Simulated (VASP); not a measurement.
NbZn3, 4 atoms in the cell. Symmetry: Pm-3m, No. 221, cubic system. Conventional cell: a = 3.934 Å, b = 3.934 Å, c = 3.934 Å, α = 90.00°, β = 90.00°, γ = 90.00°. Nb (site symmetry m-3m) has 12 Zn at 2.78 Å within 3.7 Å. Zn (site symmetry 4/mmm) has 4 Nb at 2.78 Å and 8 Zn at 2.78 Å within 3.7 Å. 

| Property | Result |
| --- | --- |
| Program | VASP 6.6.1 |
| Task | single point |
| Functional | LDA |
| Potentials or basis | VASP PAW LDA potentials, release 64 (Nb_sv, Zn) |
| Cutoff | 520 eV |
| k mesh | 5 × 5 × 5 |
| Occupations | fermi-dirac, width 0.1 eV |
| Spin | no spin polarisation |
| Dipole correction | no |
| Further INCAR settings | ALGO = Normal; EDIFF = 1e-06; NBANDS = 32 |

Potentials or basis: VASP PAW LDA potentials, release 64 (Nb_sv, Zn).

Command:

```sh
$ cat potpaw_LDA.64/Nb_sv/POTCAR potpaw_LDA.64/Zn/POTCAR > POTCAR
$ mpirun -np 1 vasp_std > vasp.out
```

Hardware: 1 thread of Intel(R) Xeon(R) Platinum 8488C (Sapphire Rapids) (shared host).

Problem. Estimate the wall time of this run.

Solution. It took 14 s on 1 thread of Intel(R) Xeon(R) Platinum 8488C (Sapphire Rapids), on a shared host, peak memory 0.15 GiB. Counts: scf iterations 13, k points 10.
